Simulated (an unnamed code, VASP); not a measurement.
# Sn in two plane-wave programs, part 2 of 3

Wanted: the spread between two codes on one cell, functional and k mesh. The structure shown is the end of the unnamed-code relaxation below.

VASP 6.6.1 and the unnamed code.

So far: The starting structure; the unnamed code: relaxation, r2SCAN.

## (3) VASP: single point, r2SCAN

Level of this step: r2SCAN; plane waves and PAW (Sn_d) (VASP).

The same cell, functional, mesh and smearing now go to VASP, with its own data sets.

Lines of VASP's logs that name or quote its potential files are left out.

File INCAR:

```
SYSTEM = Sn
PREC = Accurate
ENCUT = 550
EDIFF = 1E-06
NELM = 120
ISMEAR = 0
SIGMA = 0.015
LREAL = .FALSE.
ALGO = Normal
METAGGA = R2SCAN
LASPH = .TRUE.
NBANDS = 20
LORBIT = 11
LWAVE = .FALSE.
LCHARG = .FALSE.
ISIF = 2
ISYM = 2
GGA_COMPAT = .FALSE.
LMIXTAU = .TRUE.
KPAR = 2
```

File POSCAR:

```
Sn
1.0
    0.0000000000      3.2547166502      3.3824519262
    3.2547166502      0.0000000000      3.3824519262
    3.2547166502      3.2547166502      0.0000000000
Sn
2
Direct
    0.4999828176      0.4999828176      0.4999070833
    0.7500171824      0.7500171824      0.7500929167
```

File KPOINTS:

```
Points of the shifted mesh
1728
Reciprocal
 0.0416666667  0.0416666667  0.0416666667 1
 0.0416666667  0.0416666667  0.1250000000 1
 0.0416666667  0.0416666667  0.2083333333 1
 0.0416666667  0.0416666667  0.2916666667 1
 0.0416666667  0.0416666667  0.3750000000 1
 0.0416666667  0.0416666667  0.4583333333 1
 0.0416666667  0.0416666667  0.5416666667 1
 0.0416666667  0.0416666667  0.6250000000 1
 0.0416666667  0.0416666667  0.7083333333 1
 0.0416666667  0.0416666667  0.7916666667 1
 0.0416666667  0.0416666667  0.8750000000 1
 0.0416666667  0.0416666667  0.9583333333 1
 0.0416666667  0.1250000000  0.0416666667 1
 0.0416666667  0.1250000000  0.1250000000 1
 0.0416666667  0.1250000000  0.2083333333 1
 0.0416666667  0.1250000000  0.2916666667 1
 0.0416666667  0.1250000000  0.3750000000 1
 0.0416666667  0.1250000000  0.4583333333 1
 0.0416666667  0.1250000000  0.5416666667 1
 0.0416666667  0.1250000000  0.6250000000 1
 0.0416666667  0.1250000000  0.7083333333 1
 0.0416666667  0.1250000000  0.7916666667 1
 0.0416666667  0.1250000000  0.8750000000 1
 0.0416666667  0.1250000000  0.9583333333 1
 0.0416666667  0.2083333333  0.0416666667 1
 0.0416666667  0.2083333333  0.1250000000 1
 0.0416666667  0.2083333333  0.2083333333 1
 0.0416666667  0.2083333333  0.2916666667 1
 0.0416666667  0.2083333333  0.3750000000 1
 0.0416666667  0.2083333333  0.4583333333 1
 0.0416666667  0.2083333333  0.5416666667 1
 0.0416666667  0.2083333333  0.6250000000 1
 0.0416666667  0.2083333333  0.7083333333 1
 0.0416666667  0.2083333333  0.7916666667 1
 0.0416666667  0.2083333333  0.8750000000 1
 0.0416666667  0.2083333333  0.9583333333 1
 0.0416666667  0.2916666667  0.0416666667 1
 0.0416666667  0.2916666667  0.1250000000 1
 0.0416666667  0.2916666667  0.2083333333 1
 0.0416666667  0.2916666667  0.2916666667 1
 0.0416666667  0.2916666667  0.3750000000 1
 0.0416666667  0.2916666667  0.4583333333 1
 0.0416666667  0.2916666667  0.5416666667 1
 0.0416666667  0.2916666667  0.6250000000 1
 0.0416666667  0.2916666667  0.7083333333 1
 0.0416666667  0.2916666667  0.7916666667 1
 0.0416666667  0.2916666667  0.8750000000 1
 0.0416666667  0.2916666667  0.9583333333 1
 0.0416666667  0.3750000000  0.0416666667 1
 0.0416666667  0.3750000000  0.1250000000 1
 0.0416666667  0.3750000000  0.2083333333 1
 0.0416666667  0.3750000000  0.2916666667 1
 0.0416666667  0.3750000000  0.3750000000 1
 0.0416666667  0.3750000000  0.4583333333 1
 0.0416666667  0.3750000000  0.5416666667 1
 0.0416666667  0.3750000000  0.6250000000 1
 0.0416666667  0.3750000000  0.7083333333 1
 0.0416666667  0.3750000000  0.7916666667 1
 0.0416666667  0.3750000000  0.8750000000 1
 0.0416666667  0.3750000000  0.9583333333 1
 0.0416666667  0.4583333333  0.0416666667 1
 0.0416666667  0.4583333333  0.1250000000 1
 0.0416666667  0.4583333333  0.2083333333 1
 0.0416666667  0.4583333333  0.2916666667 1
 0.0416666667  0.4583333333  0.3750000000 1
 0.0416666667  0.4583333333  0.4583333333 1
 0.0416666667  0.4583333333  0.5416666667 1
 0.0416666667  0.4583333333  0.6250000000 1
 0.0416666667  0.4583333333  0.7083333333 1
 0.0416666667  0.4583333333  0.7916666667 1
 0.0416666667  0.4583333333  0.8750000000 1
 0.0416666667  0.4583333333  0.9583333333 1
 0.0416666667  0.5416666667  0.0416666667 1
 0.0416666667  0.5416666667  0.1250000000 1
 0.0416666667  0.5416666667  0.2083333333 1
 0.0416666667  0.5416666667  0.2916666667 1
 0.0416666667  0.5416666667  0.3750000000 1
 0.0416666667  0.5416666667  0.4583333333 1
 0.0416666667  0.5416666667  0.5416666667 1
 0.0416666667  0.5416666667  0.6250000000 1
 0.0416666667  0.5416666667  0.7083333333 1
 0.0416666667  0.5416666667  0.7916666667 1
 0.0416666667  0.5416666667  0.8750000000 1
 0.0416666667  0.5416666667  0.9583333333 1
 0.0416666667  0.6250000000  0.0416666667 1
 0.0416666667  0.6250000000  0.1250000000 1
 0.0416666667  0.6250000000  0.2083333333 1
 0.0416666667  0.6250000000  0.2916666667 1
 0.0416666667  0.6250000000  0.3750000000 1
 0.0416666667  0.6250000000  0.4583333333 1
 0.0416666667  0.6250000000  0.5416666667 1
 0.0416666667  0.6250000000  0.6250000000 1
 0.0416666667  0.6250000000  0.7083333333 1
 0.0416666667  0.6250000000  0.7916666667 1
 0.0416666667  0.6250000000  0.8750000000 1
 0.0416666667  0.6250000000  0.9583333333 1
 0.0416666667  0.7083333333  0.0416666667 1
 0.0416666667  0.7083333333  0.1250000000 1
 0.0416666667  0.7083333333  0.2083333333 1
 0.0416666667  0.7083333333  0.2916666667 1
 0.0416666667  0.7083333333  0.3750000000 1
 0.0416666667  0.7083333333  0.4583333333 1
 0.0416666667  0.7083333333  0.5416666667 1
 0.0416666667  0.7083333333  0.6250000000 1
 0.0416666667  0.7083333333  0.7083333333 1
 0.0416666667  0.7083333333  0.7916666667 1
 0.0416666667  0.7083333333  0.8750000000 1
 0.0416666667  0.7083333333  0.9583333333 1
 0.0416666667  0.7916666667  0.0416666667 1
 0.0416666667  0.7916666667  0.1250000000 1
 0.0416666667  0.7916666667  0.2083333333 1
 0.0416666667  0.7916666667  0.2916666667 1
[... 1390 lines left out ...]
 0.8750000000  0.4583333333  0.1250000000 1
 0.8750000000  0.4583333333  0.2083333333 1
 0.8750000000  0.4583333333  0.2916666667 1
 0.8750000000  0.4583333333  0.3750000000 1
 0.8750000000  0.4583333333  0.4583333333 1
 0.8750000000  0.4583333333  0.5416666667 1
 0.8750000000  0.4583333333  0.6250000000 1
 0.8750000000  0.4583333333  0.7083333333 1
 0.8750000000  0.4583333333  0.7916666667 1
 0.8750000000  0.4583333333  0.8750000000 1
 0.8750000000  0.4583333333  0.9583333333 1
 0.8750000000  0.5416666667  0.0416666667 1
 0.8750000000  0.5416666667  0.1250000000 1
 0.8750000000  0.5416666667  0.2083333333 1
 0.8750000000  0.5416666667  0.2916666667 1
 0.8750000000  0.5416666667  0.3750000000 1
 0.8750000000  0.5416666667  0.4583333333 1
 0.8750000000  0.5416666667  0.5416666667 1
 0.8750000000  0.5416666667  0.6250000000 1
 0.8750000000  0.5416666667  0.7083333333 1
 0.8750000000  0.5416666667  0.7916666667 1
 0.8750000000  0.5416666667  0.8750000000 1
 0.8750000000  0.5416666667  0.9583333333 1
 0.8750000000  0.6250000000  0.0416666667 1
 0.8750000000  0.6250000000  0.1250000000 1
 0.8750000000  0.6250000000  0.2083333333 1
 0.8750000000  0.6250000000  0.2916666667 1
 0.8750000000  0.6250000000  0.3750000000 1
 0.8750000000  0.6250000000  0.4583333333 1
 0.8750000000  0.6250000000  0.5416666667 1
 0.8750000000  0.6250000000  0.6250000000 1
 0.8750000000  0.6250000000  0.7083333333 1
 0.8750000000  0.6250000000  0.7916666667 1
 0.8750000000  0.6250000000  0.8750000000 1
 0.8750000000  0.6250000000  0.9583333333 1
 0.8750000000  0.7083333333  0.0416666667 1
 0.8750000000  0.7083333333  0.1250000000 1
 0.8750000000  0.7083333333  0.2083333333 1
 0.8750000000  0.7083333333  0.2916666667 1
 0.8750000000  0.7083333333  0.3750000000 1
 0.8750000000  0.7083333333  0.4583333333 1
 0.8750000000  0.7083333333  0.5416666667 1
 0.8750000000  0.7083333333  0.6250000000 1
 0.8750000000  0.7083333333  0.7083333333 1
 0.8750000000  0.7083333333  0.7916666667 1
 0.8750000000  0.7083333333  0.8750000000 1
 0.8750000000  0.7083333333  0.9583333333 1
 0.8750000000  0.7916666667  0.0416666667 1
 0.8750000000  0.7916666667  0.1250000000 1
 0.8750000000  0.7916666667  0.2083333333 1
 0.8750000000  0.7916666667  0.2916666667 1
 0.8750000000  0.7916666667  0.3750000000 1
 0.8750000000  0.7916666667  0.4583333333 1
 0.8750000000  0.7916666667  0.5416666667 1
 0.8750000000  0.7916666667  0.6250000000 1
 0.8750000000  0.7916666667  0.7083333333 1
 0.8750000000  0.7916666667  0.7916666667 1
 0.8750000000  0.7916666667  0.8750000000 1
 0.8750000000  0.7916666667  0.9583333333 1
 0.8750000000  0.8750000000  0.0416666667 1
 0.8750000000  0.8750000000  0.1250000000 1
 0.8750000000  0.8750000000  0.2083333333 1
 0.8750000000  0.8750000000  0.2916666667 1
 0.8750000000  0.8750000000  0.3750000000 1
 0.8750000000  0.8750000000  0.4583333333 1
 0.8750000000  0.8750000000  0.5416666667 1
 0.8750000000  0.8750000000  0.6250000000 1
 0.8750000000  0.8750000000  0.7083333333 1
 0.8750000000  0.8750000000  0.7916666667 1
 0.8750000000  0.8750000000  0.8750000000 1
 0.8750000000  0.8750000000  0.9583333333 1
 0.8750000000  0.9583333333  0.0416666667 1
 0.8750000000  0.9583333333  0.1250000000 1
 0.8750000000  0.9583333333  0.2083333333 1
 0.8750000000  0.9583333333  0.2916666667 1
 0.8750000000  0.9583333333  0.3750000000 1
 0.8750000000  0.9583333333  0.4583333333 1
 0.8750000000  0.9583333333  0.5416666667 1
 0.8750000000  0.9583333333  0.6250000000 1
 0.8750000000  0.9583333333  0.7083333333 1
 0.8750000000  0.9583333333  0.7916666667 1
 0.8750000000  0.9583333333  0.8750000000 1
 0.8750000000  0.9583333333  0.9583333333 1
 0.9583333333  0.0416666667  0.0416666667 1
 0.9583333333  0.0416666667  0.1250000000 1
 0.9583333333  0.0416666667  0.2083333333 1
 0.9583333333  0.0416666667  0.2916666667 1
 0.9583333333  0.0416666667  0.3750000000 1
 0.9583333333  0.0416666667  0.4583333333 1
 0.9583333333  0.0416666667  0.5416666667 1
 0.9583333333  0.0416666667  0.6250000000 1
 0.9583333333  0.0416666667  0.7083333333 1
 0.9583333333  0.0416666667  0.7916666667 1
 0.9583333333  0.0416666667  0.8750000000 1
 0.9583333333  0.0416666667  0.9583333333 1
 0.9583333333  0.1250000000  0.0416666667 1
 0.9583333333  0.1250000000  0.1250000000 1
 0.9583333333  0.1250000000  0.2083333333 1
 0.9583333333  0.1250000000  0.2916666667 1
 0.9583333333  0.1250000000  0.3750000000 1
 0.9583333333  0.1250000000  0.4583333333 1
 0.9583333333  0.1250000000  0.5416666667 1
 0.9583333333  0.1250000000  0.6250000000 1
 0.9583333333  0.1250000000  0.7083333333 1
 0.9583333333  0.1250000000  0.7916666667 1
 0.9583333333  0.1250000000  0.8750000000 1
 0.9583333333  0.1250000000  0.9583333333 1
 0.9583333333  0.2083333333  0.0416666667 1
 0.9583333333  0.2083333333  0.1250000000 1
 0.9583333333  0.2083333333  0.2083333333 1
 0.9583333333  0.2083333333  0.2916666667 1
 0.9583333333  0.2083333333  0.3750000000 1
 0.9583333333  0.2083333333  0.4583333333 1
 0.9583333333  0.2083333333  0.5416666667 1
 0.9583333333  0.2083333333  0.6250000000 1
 0.9583333333  0.2083333333  0.7083333333 1
 0.9583333333  0.2083333333  0.7916666667 1
 0.9583333333  0.2083333333  0.8750000000 1
 0.9583333333  0.2083333333  0.9583333333 1
 0.9583333333  0.2916666667  0.0416666667 1
 0.9583333333  0.2916666667  0.1250000000 1
 0.9583333333  0.2916666667  0.2083333333 1
 0.9583333333  0.2916666667  0.2916666667 1
 0.9583333333  0.2916666667  0.3750000000 1
 0.9583333333  0.2916666667  0.4583333333 1
 0.9583333333  0.2916666667  0.5416666667 1
 0.9583333333  0.2916666667  0.6250000000 1
 0.9583333333  0.2916666667  0.7083333333 1
 0.9583333333  0.2916666667  0.7916666667 1
 0.9583333333  0.2916666667  0.8750000000 1
 0.9583333333  0.2916666667  0.9583333333 1
 0.9583333333  0.3750000000  0.0416666667 1
 0.9583333333  0.3750000000  0.1250000000 1
 0.9583333333  0.3750000000  0.2083333333 1
 0.9583333333  0.3750000000  0.2916666667 1
 0.9583333333  0.3750000000  0.3750000000 1
 0.9583333333  0.3750000000  0.4583333333 1
 0.9583333333  0.3750000000  0.5416666667 1
 0.9583333333  0.3750000000  0.6250000000 1
 0.9583333333  0.3750000000  0.7083333333 1
 0.9583333333  0.3750000000  0.7916666667 1
 0.9583333333  0.3750000000  0.8750000000 1
 0.9583333333  0.3750000000  0.9583333333 1
 0.9583333333  0.4583333333  0.0416666667 1
 0.9583333333  0.4583333333  0.1250000000 1
 0.9583333333  0.4583333333  0.2083333333 1
 0.9583333333  0.4583333333  0.2916666667 1
 0.9583333333  0.4583333333  0.3750000000 1
 0.9583333333  0.4583333333  0.4583333333 1
 0.9583333333  0.4583333333  0.5416666667 1
 0.9583333333  0.4583333333  0.6250000000 1
 0.9583333333  0.4583333333  0.7083333333 1
 0.9583333333  0.4583333333  0.7916666667 1
 0.9583333333  0.4583333333  0.8750000000 1
 0.9583333333  0.4583333333  0.9583333333 1
 0.9583333333  0.5416666667  0.0416666667 1
 0.9583333333  0.5416666667  0.1250000000 1
 0.9583333333  0.5416666667  0.2083333333 1
 0.9583333333  0.5416666667  0.2916666667 1
 0.9583333333  0.5416666667  0.3750000000 1
 0.9583333333  0.5416666667  0.4583333333 1
 0.9583333333  0.5416666667  0.5416666667 1
 0.9583333333  0.5416666667  0.6250000000 1
 0.9583333333  0.5416666667  0.7083333333 1
 0.9583333333  0.5416666667  0.7916666667 1
 0.9583333333  0.5416666667  0.8750000000 1
 0.9583333333  0.5416666667  0.9583333333 1
 0.9583333333  0.6250000000  0.0416666667 1
 0.9583333333  0.6250000000  0.1250000000 1
 0.9583333333  0.6250000000  0.2083333333 1
 0.9583333333  0.6250000000  0.2916666667 1
 0.9583333333  0.6250000000  0.3750000000 1
 0.9583333333  0.6250000000  0.4583333333 1
 0.9583333333  0.6250000000  0.5416666667 1
 0.9583333333  0.6250000000  0.6250000000 1
 0.9583333333  0.6250000000  0.7083333333 1
 0.9583333333  0.6250000000  0.7916666667 1
 0.9583333333  0.6250000000  0.8750000000 1
 0.9583333333  0.6250000000  0.9583333333 1
 0.9583333333  0.7083333333  0.0416666667 1
 0.9583333333  0.7083333333  0.1250000000 1
 0.9583333333  0.7083333333  0.2083333333 1
 0.9583333333  0.7083333333  0.2916666667 1
 0.9583333333  0.7083333333  0.3750000000 1
 0.9583333333  0.7083333333  0.4583333333 1
 0.9583333333  0.7083333333  0.5416666667 1
 0.9583333333  0.7083333333  0.6250000000 1
 0.9583333333  0.7083333333  0.7083333333 1
 0.9583333333  0.7083333333  0.7916666667 1
 0.9583333333  0.7083333333  0.8750000000 1
 0.9583333333  0.7083333333  0.9583333333 1
 0.9583333333  0.7916666667  0.0416666667 1
 0.9583333333  0.7916666667  0.1250000000 1
 0.9583333333  0.7916666667  0.2083333333 1
 0.9583333333  0.7916666667  0.2916666667 1
 0.9583333333  0.7916666667  0.3750000000 1
 0.9583333333  0.7916666667  0.4583333333 1
 0.9583333333  0.7916666667  0.5416666667 1
 0.9583333333  0.7916666667  0.6250000000 1
 0.9583333333  0.7916666667  0.7083333333 1
 0.9583333333  0.7916666667  0.7916666667 1
 0.9583333333  0.7916666667  0.8750000000 1
 0.9583333333  0.7916666667  0.9583333333 1
 0.9583333333  0.8750000000  0.0416666667 1
 0.9583333333  0.8750000000  0.1250000000 1
 0.9583333333  0.8750000000  0.2083333333 1
 0.9583333333  0.8750000000  0.2916666667 1
 0.9583333333  0.8750000000  0.3750000000 1
 0.9583333333  0.8750000000  0.4583333333 1
 0.9583333333  0.8750000000  0.5416666667 1
 0.9583333333  0.8750000000  0.6250000000 1
 0.9583333333  0.8750000000  0.7083333333 1
 0.9583333333  0.8750000000  0.7916666667 1
 0.9583333333  0.8750000000  0.8750000000 1
 0.9583333333  0.8750000000  0.9583333333 1
 0.9583333333  0.9583333333  0.0416666667 1
 0.9583333333  0.9583333333  0.1250000000 1
 0.9583333333  0.9583333333  0.2083333333 1
 0.9583333333  0.9583333333  0.2916666667 1
 0.9583333333  0.9583333333  0.3750000000 1
 0.9583333333  0.9583333333  0.4583333333 1
 0.9583333333  0.9583333333  0.5416666667 1
 0.9583333333  0.9583333333  0.6250000000 1
 0.9583333333  0.9583333333  0.7083333333 1
 0.9583333333  0.9583333333  0.7916666667 1
 0.9583333333  0.9583333333  0.8750000000 1
 0.9583333333  0.9583333333  0.9583333333 1
```

PAW data sets: Sn_d (PBE family, release 64).

Started as:

```sh
$ mpirun -np 2 vasp_std
```

What it wrote:

```text
[banner, memory and clock lines left out]
running    2 mpi-ranks, on    1 nodes
 distrk:  each k-point on    1 cores,    2 groups
 distr:  one band on    1 cores,    1 groups

 POSCAR found type information on POSCAR Sn
 POSCAR found :  1 types and       2 ions
|                                                                             |
|               ----> ADVICE to this user running VASP <----                  |
|                                                                             |
|     You enforced a specific xc type in the INCAR file but a different       |
|     [... a line on the potential file left out ...]
|     I HOPE YOU KNOW WHAT YOU ARE DOING!                                     |
|                                                                             |

 LDA part: xc-table for (None), standard interpolation
 POSCAR, INCAR and KPOINTS ok, starting setup
 FFT: planning ... GRIDC
 FFT: planning ... GRID_SOFT
 FFT: planning ... GRID
 WAVECAR not read
 entering main loop
       N       E                     dE             d eps       ncg     rms          rms(c)
DAV:   1     0.186885614070E+03    0.18689E+03   -0.15841E+04 69468   0.212E+03
DAV:   2    -0.287747771531E+02   -0.21566E+03   -0.21175E+03 69304   0.464E+02
DAV:   3    -0.528839355800E+02   -0.24109E+02   -0.23951E+02 78868   0.149E+02
DAV:   4    -0.536842204995E+02   -0.80028E+00   -0.79977E+00 78328   0.304E+01
DAV:   5    -0.537150840034E+02   -0.30864E-01   -0.30863E-01100196   0.571E+00    0.461E+00
DAV:   6    -0.496201672806E+02    0.40949E+01   -0.13599E+00 73580   0.197E+01    0.223E+00
DAV:   7    -0.489986502149E+02    0.62152E+00   -0.46655E-01 71076   0.806E+00    0.857E-01
DAV:   8    -0.495515890149E+02   -0.55294E+00   -0.35775E-01 69236   0.537E+00    0.393E-01
DAV:   9    -0.494766402116E+02    0.74949E-01   -0.23798E-02 77036   0.131E+00    0.253E-01
DAV:  10    -0.494735299808E+02    0.31102E-02   -0.36553E-03 71752   0.580E-01    0.219E-01
DAV:  11    -0.494785131819E+02   -0.49832E-02   -0.43127E-03 72976   0.743E-01    0.354E-02
DAV:  12    -0.494857018727E+02   -0.71887E-02   -0.28564E-03 69492   0.566E-01    0.211E-02
DAV:  13    -0.494864918803E+02   -0.79001E-03   -0.17401E-04 80316   0.117E-01    0.129E-02
DAV:  14    -0.494874701937E+02   -0.97831E-03   -0.37959E-04 69556   0.205E-01    0.474E-03
DAV:  15    -0.494874776729E+02   -0.74792E-05   -0.47484E-05 71268   0.666E-02    0.241E-03
DAV:  16    -0.494874961493E+02   -0.18476E-04   -0.10687E-05 56304   0.308E-02    0.116E-03
DAV:  17    -0.494875036853E+02   -0.75360E-05   -0.21377E-06 61228   0.154E-02    0.158E-03
DAV:  18    -0.494875029766E+02    0.70867E-06   -0.21985E-07 48288   0.518E-03
   1 F= -.49487503E+02 E0= -.49487499E+02  d E =-.742769E-05
```

(Part 2 of 3 ends here.)

[Lines on the potential files, build, host, timing and source positions are cut from VASP's logs without a mark.]

[Logs are printed without paths, hosts, clocks, repeated set-up lines and the standing remarks that a program may print on its own settings, such as how far it seeks lower states.]

[Hosts, paths, dates, database ids (printed as entryN), source tags and the programs' standing remarks are cut or masked in the printed files.]

[VASP runs that did not converge can be left out without a line of their own.]
